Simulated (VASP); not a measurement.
Energy against volume of Sr (fcc). Level of theory: PBE GGA, VASP's PBE PAW potentials (set 64) (plane waves; VASP 6.6.1).

| V (Å³/atom) | E (eV/atom) |
|---|---|
| 51.254 | -1.63444 |
| 52.890 | -1.64061 |
| 54.526 | -1.64269 |
| 56.162 | -1.64096 |
| 57.797 | -1.63587 |

Problem. Fit a third-order Birch-Murnaghan equation of state.

Solution. 
```yaml
volume_per_atom: 54.58 Å³/atom
bulk_modulus: 12.2 GPa
pressure_derivative_of_the_bulk_modulus: 2.24
lattice_constant_a: 0.6021 nm
```

Measured: bulk modulus 12.5 GPa at 0 K (computed value off by -2.2 %), as given by H. Levämäki et al., Physical Review B (2014), arXiv:1402.3671 [corrected for temperature and zero-point phonon effects]; a 6.045 Å at 0 K (computed value off by -0.4 %), as given by Gábor I. Csonka et al., Physical Review B (2009), arXiv:0903.4037 [low-temperature or extrapolated to 0 K; zero-point anharmonic expansion removed].

The crystal is Sr in the fcc structure. It was relaxed first. The k-mesh was 8×8×8 with 0.05 eV Gaussian smearing. The pressure derivative hangs on tiny energy differences between the five points, so small k-mesh errors shift it strongly: it is only the outcome of this fit, not a reliable value for Sr. The bulk modulus also depends on this coarse mesh, by more than its small deviation from the measured value, so that closeness doesn't show how accurate PBE is.
